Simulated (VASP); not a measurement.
# CsLi15O8 (a cell with a defect) in VASP: a series of runs

One crystal, CsLi15O8 (a cell with a defect), is run at these levels: PBE; tasks: electric field gradients.

Program: VASP 6.6.1. These are calculated values, not measurements. Logs are shortened: lines on timing, memory, paths and dates and some standing lists are left out, and cuts for length are marked.

## (1) Starting point

The cell holds a defect, 24 atoms: a = 6.581 Å, b = 6.581 Å, c = 6.581 Å, α = 60.00°, β = 60.00°, γ = 60.00°.

## (2) Electric field gradients, PBE

File INCAR:

```
PREC = Accurate
ENCUT = 520
EDIFF = 1E-8
ISMEAR = -1
SIGMA = 0.01
LREAL = Auto
LASPH = True
NELM = 80
ALGO = Normal
ISIF = 2
LWAVE = False
LCHARG = False
GGA = PE
LEFG = True
NBANDS = 69
```

File KPOINTS:

```
Automatic mesh
0
Gamma
  4 4 4
```

File POSCAR:

```
CsLi15O8
1.0
    0.0000000000      4.6537087638      4.6537087638
    4.6537087638      0.0000000000      4.6537087638
    4.6537087638      4.6537087638      0.0000000000
Cs Li O
1 15 8
Direct
    0.3750000000      0.3750000000      0.3750000000
    0.3750000000      0.3750000000      0.8750000000
    0.3750000000      0.8750000000      0.3750000000
    0.3750000000      0.8750000000      0.8750000000
    0.8750000000      0.3750000000      0.3750000000
    0.8750000000      0.3750000000      0.8750000000
    0.8750000000      0.8750000000      0.3750000000
    0.8750000000      0.8750000000      0.8750000000
    0.1250000000      0.1250000000      0.1250000000
    0.1250000000      0.1250000000      0.6250000000
    0.1250000000      0.6250000000      0.1250000000
    0.1250000000      0.6250000000      0.6250000000
    0.6250000000      0.1250000000      0.1250000000
    0.6250000000      0.1250000000      0.6250000000
    0.6250000000      0.6250000000      0.1250000000
    0.6250000000      0.6250000000      0.6250000000
    0.0000000000      0.0000000000      0.0000000000
    0.0000000000      0.0000000000      0.5000000000
    0.0000000000      0.5000000000      0.0000000000
    0.0000000000      0.5000000000      0.5000000000
    0.5000000000      0.0000000000      0.0000000000
    0.5000000000      0.0000000000      0.5000000000
    0.5000000000      0.5000000000      0.0000000000
    0.5000000000      0.5000000000      0.5000000000
```

Potentials or basis: VASP PAW PBE potentials, release 64 (Cs_sv, Li_sv, O).

Started as:

```console
$ cat potpaw_PBE.64/Cs_sv/POTCAR potpaw_PBE.64/Li_sv/POTCAR potpaw_PBE.64/O/POTCAR > POTCAR
$ mpirun -np 1 vasp_std > vasp.out
```

OUTCAR:

```text
PREC = Accurate
   ENCUT = 520
   EDIFF = 1E-8
   ISMEAR = -1
   LREAL = Auto
   LASPH = True
   NELM = 80
   ISIF = 2
   GGA = PE

 ion  position               nearest neighbor table
   1  0.375  0.375  0.375-  20 2.02  22 2.02  23 2.02  24 2.02  14 2.33  15 2.33  10 2.33  11 2.33
                            12 2.33  13 2.33
   2  0.375  0.375  0.875-  19 2.02  21 2.02  23 2.02  24 2.02  14 2.33  16 2.33   9 2.33  11 2.33
                            12 2.33  13 2.33
   3  0.375  0.875  0.375-  18 2.02  21 2.02  22 2.02  24 2.02  15 2.33  16 2.33   9 2.33  10 2.33
                            12 2.33  13 2.33
   4  0.375  0.875  0.875-  17 2.02  21 2.02  22 2.02  23 2.02  15 2.33  16 2.33   9 2.33  10 2.33
                            11 2.33  14 2.33
   5  0.875  0.375  0.375-  18 2.02  19 2.02  20 2.02  24 2.02  15 2.33  16 2.33   9 2.33  10 2.33
                            11 2.33  14 2.33
   6  0.875  0.375  0.875-  17 2.02  19 2.02  20 2.02  23 2.02  15 2.33  16 2.33   9 2.33  10 2.33
                            12 2.33  13 2.33
   7  0.875  0.875  0.375-  17 2.02  18 2.02  20 2.02  22 2.02  14 2.33  16 2.33   9 2.33  11 2.33
                            12 2.33  13 2.33
   8  0.875  0.875  0.875-  17 2.02  18 2.02  19 2.02  21 2.02  14 2.33  15 2.33  10 2.33  11 2.33
                            12 2.33  13 2.33
   9  0.125  0.125  0.125-  17 2.02  18 2.02  19 2.02  21 2.02   6 2.33   7 2.33   2 2.33   3 2.33
[... 27 lines left out ...]
  23  0.500  0.500  0.000-   1 2.02   2 2.02   4 2.02   6 2.02  11 2.02  13 2.02  15 2.02  16 2.02

  24  0.500  0.500  0.500-   1 2.02   2 2.02   3 2.02   5 2.02  12 2.02  14 2.02  15 2.02  16 2.02

  LATTYP: Found a face centered cubic cell.
 ALAT       =     9.3074175276

  Lattice vectors:

 A1 = (   0.0000000000,   4.6537087638,   4.6537087638)
 A2 = (   4.6537087638,   0.0000000000,   4.6537087638)
 A3 = (   4.6537087638,   4.6537087638,   0.0000000000)

Analysis of symmetry for initial positions (statically):
=====================================================================
 Subroutine PRICEL returns:
 Original cell was already a primitive cell.

 Routine SETGRP: Setting up the symmetry group for a
 face centered cubic supercell.

 Subroutine GETGRP returns: Found 24 space group operations
 (whereof  6 operations were pure point group operations)
 out of a pool of 48 trial point group operations.

The static configuration has the point symmetry C_3v.
 The point group associated with its full space group is T_d .

Analysis of symmetry for dynamics (positions and initial velocities):
=====================================================================
 Subroutine PRICEL returns:
 Original cell was already a primitive cell.

 Routine SETGRP: Setting up the symmetry group for a
 face centered cubic supercell.

 Subroutine GETGRP returns: Found 24 space group operations
 (whereof  6 operations were pure point group operations)
 out of a pool of 48 trial point group operations.

The dynamic configuration has the point symmetry C_3v.
 The point group associated with its full space group is T_d .

 Subroutine INISYM returns: Found 24 space group operations
 (whereof  6 operations are pure point group operations),
 and found     1 'primitive' translations

----------------------------------------------------------------------------------------

                                     Primitive cell

  volume of cell :     201.5708

  direct lattice vectors                    reciprocal lattice vectors
     0.000000000  4.653708764  4.653708764    -0.107441188  0.107441188  0.107441188
     4.653708764  0.000000000  4.653708764     0.107441188 -0.107441188  0.107441188
     4.653708764  4.653708764  0.000000000     0.107441188  0.107441188 -0.107441188

  length of vectors
     6.581338049  6.581338049  6.581338049     0.186093597  0.186093597  0.186093597

  position of ions in fractional coordinates (direct lattice)
     0.375000000  0.375000000  0.375000000
     0.375000000  0.375000000  0.875000000
     0.375000000  0.875000000  0.375000000
     0.375000000  0.875000000  0.875000000
     0.875000000  0.375000000  0.375000000
[... 111 lines left out ...]
   PSTRESS=    0.0 pullay stress
   NELECT =     102.0000    total number of electrons
   NUPDOWN=      -1.0000    fix difference up-down
   EMIN   =  10.00;   EMAX   =-10.00  energy-range for DOS
   EFERMI =   0.00;   METHOD = LEGACY
   ISMEAR =    -1;   SIGMA  =   0.01  broadening in eV -4-tet -1-fermi 0-gaus
   EFERMI_NEDOS =   21; number of points for ismear=-14 and -15
   IALGO  =     38    algorithm
   IMIX   =      4    mixing-type and parameters
     AMIX     =   0.40;   BMIX     =  1.00
     AMIX_MAG =   1.60;   BMIX_MAG =  1.00
  volume/ion in A,a.u.               =       8.40        56.68
  Fermi-wavevector in a.u.,A,eV,Ry     =   1.304565  2.465270 23.155613  1.701890
  Thomas-Fermi vector in A             =   2.435492
   LORBIT       =      0    0 simple, 1 ext, 2 COOP (PROOUT), +10 PAW based schemes
   GGA     = PE    functional components
   LHFCALC =     F    Hartree Fock is set to
   AEXX    =    0.0000 exact exchange contribution
   IVDW    =     0    specifies the selected vdW correction
   LEPSILON=     F    determine dielectric tensor
   LRPA    =     F    only Hartree local field effects (RPA)
 non-spin polarized calculation
  energy-cutoff  :      520.00
  volume of cell :      201.57
 maximum number of plane-waves:      5521
 NGX is ok and might be reduce to    50
   NGX = 25   NGY = 25   NGZ = 25

 number of electron     101.9999937 magnetization

 Free energy of the ion-electron system (eV)
  ---------------------------------------------------
  ext. energy  EPLUGINS =         0.00000000
  ---------------------------------------------------
  free energy    TOTEN  =       -98.19371948 eV

  energy without entropy =      -98.19371948  energy(sigma->0) =      -98.19371948

 E-fermi :   4.7213     XC(G=0): -10.1730

 val. band max:        4.4644285513   @ k =   0.5000   0.5000   0.0000
 cond. band min:       7.3187717845   @ k =   0.0000   0.0000   0.0000
 fundamental gap:      2.8543432332
 Fermi energy:         4.7212623382

 k-point     1 :       0.0000    0.0000    0.0000
  band No.  band energies     occupation
      1     -41.4374      2.00000
      2     -41.3945      2.00000
      3     -41.3945      2.00000
      4     -41.3936      2.00000
      5     -41.3936      2.00000
      6     -41.3936      2.00000
[... 517 lines left out ...]
     62      12.0847      0.00000
     63      12.0863      0.00000
 [bands above 63 left out]

------------------------ aborting loop because EDIFF is reached ----------------------------------------

  FORCE on cell =-STRESS in cart. coord.  units (eV):
  Direction    XX          YY          ZZ          XY          YZ          ZX
  --------------------------------------------------------------------------------------
  -------------------------------------------------------------------------------------
  Total       33.9941273     33.9941273     33.9941273     -0.0000000     -0.0000000      0.0000000
  in kB      270.2009554    270.2009554    270.2009554     -0.0000000     -0.0000000      0.0000000
  external PRESSURE =     270.2009554 kB  Pullay stress =       0.0000000 kB

 VOLUME and BASIS-vectors are now :
 -----------------------------------------------------------------------------
  energy-cutoff  :      520.00
  volume of cell :      201.57
      direct lattice vectors                 reciprocal lattice vectors
     0.000000000  4.653708764  4.653708764    -0.107441188  0.107441188  0.107441188
     4.653708764  0.000000000  4.653708764     0.107441188 -0.107441188  0.107441188
     4.653708764  4.653708764  0.000000000     0.107441188  0.107441188 -0.107441188

 POSITION                                       TOTAL-FORCE (eV/Angst)
 -----------------------------------------------------------------------------------
      3.49028      3.49028      3.49028         0.000000      0.000000      0.000000
      5.81714      5.81714      3.49028         0.000000      0.000000      0.090571
      5.81714      3.49028      5.81714         0.000000      0.090571      0.000000
      8.14399      5.81714      5.81714        -0.090571      0.000000      0.000000
      3.49028      5.81714      5.81714         0.090571      0.000000      0.000000
      5.81714      8.14399      5.81714         0.000000     -0.090571      0.000000
[... 16 lines left out ...]
      2.32685      2.32685      4.65371        -5.986240     -5.986240      5.986240
      4.65371      4.65371      4.65371         5.986240      5.986240      5.986240
 -----------------------------------------------------------------------------------
    total drift:                               -0.000000     -0.000000     -0.000001

  FREE ENERGIE OF THE ION-ELECTRON SYSTEM (eV)
  ---------------------------------------------------
  free  energy   TOTEN  =       -98.1937194815 eV

  energy  without entropy=      -98.1937194815  energy(sigma->0) =      -98.19371948

 Electric field gradients (V/A^2)
---------------------------------------------------------------------
 ion       V_xx      V_yy      V_zz      V_xy      V_xz      V_yz
---------------------------------------------------------------------
   1      -0.000    -0.000    -0.000     0.001     0.001     0.001
   2       0.273     0.273    -0.545     0.262     0.003     0.003
   3       0.273    -0.545     0.273     0.003     0.262     0.003
   4      -0.547     0.273     0.273     0.003     0.003    -0.256
   5      -0.545     0.273     0.273     0.003     0.003     0.262
   6       0.273    -0.547     0.273     0.003    -0.256     0.003
[... 16 lines left out ...]
  23       0.000     0.000    -0.000   -14.266    14.267    14.267
  24      -0.000     0.000    -0.000   -14.266   -14.266   -14.266
---------------------------------------------------------------------

 Electric field gradients after diagonalization (V/A^2)
 (convention: |V_zz| > |V_xx| > |V_yy|)
----------------------------------------------------------------------
 ion       V_xx      V_yy      V_zz     asymmetry (V_yy - V_xx)/ V_zz
----------------------------------------------------------------------
   1      -0.001    -0.001     0.002       0.000
   2       0.535     0.010    -0.545       0.962
   3       0.535     0.010    -0.545       0.962
   4       0.529     0.018    -0.547       0.936
   5       0.535     0.010    -0.545       0.962
   6       0.529     0.018    -0.547       0.936
[... 16 lines left out ...]
  23      14.268    14.266   -28.534       0.000
  24      14.266    14.266   -28.533       0.000
----------------------------------------------------------------------

           NMR quadrupolar parameters

 Cq : quadrupolar parameter    Cq=e*Q*V_zz/h
 eta: asymmetry parameters     (V_yy - V_xx)/ V_zz
 Q  : nuclear electric quadrupole moment in mb (millibarn)
----------------------------------------------------------------------
 ion       Cq(MHz)       eta       Q (mb)
----------------------------------------------------------------------
   1       0.000       0.000       1.000
   2      -0.001       0.962       1.000
   3      -0.001       0.962       1.000
   4      -0.001       0.936       1.000
   5      -0.001       0.962       1.000
   6      -0.001       0.936       1.000
[... 16 lines left out ...]
  23      -0.069       0.000       1.000
  24      -0.069       0.000       1.000
----------------------------------------------------------------------
```

Run time: 3.3 min. Hardware: 1 thread of Intel Xeon 6975P-C (Granite Rapids), shared host; peak memory 0.38 GiB.

Results:

```
Free energy            : -98.1937 eV
Largest force          : 10.368 eV/Å
Band gap on the k mesh : 2.85 eV, indirect (least direct gap 3.41 eV)
```

Forces on the atoms (eV/Å):
```
Cs   0.000  0.000  0.000
Li   0.000  0.000  0.091
Li   0.000  0.091  0.000
Li  -0.091  0.000  0.000
Li   0.091  0.000  0.000
Li   0.000 -0.091  0.000
Li   0.000  0.000 -0.091
Li   0.000  0.000  0.000
Li   0.000  0.000  0.000
Li   0.000  0.000 -1.161
Li   0.000 -1.161  0.000
Li   1.161  0.000  0.000
Li  -1.161  0.000  0.000
Li   0.000  1.161  0.000
Li   0.000  0.000  1.161
Li   0.000  0.000  0.000
O    0.016  0.016  0.016
O   -0.016 -0.016  0.016
O   -0.016  0.016 -0.016
O    5.986 -5.986 -5.986
O    0.016 -0.016 -0.016
O   -5.986  5.986 -5.986
O   -5.986 -5.986  5.986
O    5.986  5.986  5.986
```

Electric field gradients, principal values (V/Å²):
| atom | Vxx | Vyy | Vzz |
| --- | --- | --- | --- |
| 1 Cs | -0.001 | -0.001 | 0.002 |
| 2 Li | 0.010 | 0.535 | -0.545 |
| 3 Li | 0.010 | 0.535 | -0.545 |
| 4 Li | 0.018 | 0.529 | -0.547 |
| 5 Li | 0.010 | 0.535 | -0.545 |
| 6 Li | 0.018 | 0.529 | -0.547 |
| 7 Li | 0.018 | 0.529 | -0.547 |
| 8 Li | -0.003 | -0.003 | 0.007 |
| 9 Li | -0.003 | -0.003 | 0.007 |
| 10 Li | -0.786 | -0.807 | 1.593 |
| 11 Li | -0.786 | -0.807 | 1.593 |
| 12 Li | -0.779 | -0.814 | 1.593 |
| 13 Li | -0.786 | -0.807 | 1.593 |
| 14 Li | -0.779 | -0.814 | 1.593 |
| 15 Li | -0.779 | -0.814 | 1.593 |
| 16 Li | -0.003 | -0.003 | 0.007 |
| 17 O | 0.873 | 0.873 | -1.746 |
| 18 O | 0.873 | 0.874 | -1.747 |
| 19 O | 0.873 | 0.874 | -1.747 |
| 20 O | 14.266 | 14.268 | -28.534 |
| 21 O | 0.873 | 0.874 | -1.747 |
| 22 O | 14.266 | 14.268 | -28.534 |
| 23 O | 14.266 | 14.268 | -28.534 |
| 24 O | 14.266 | 14.266 | -28.533 |

Caveat: the cutoff is under 1.25 times the usual one of these potentials, so pressure, stress and relaxed cells hold a basis-set (Pulay) error; spin-orbit coupling is left out, which moves the levels of the heavy elements.

[end of part 1 of 3]
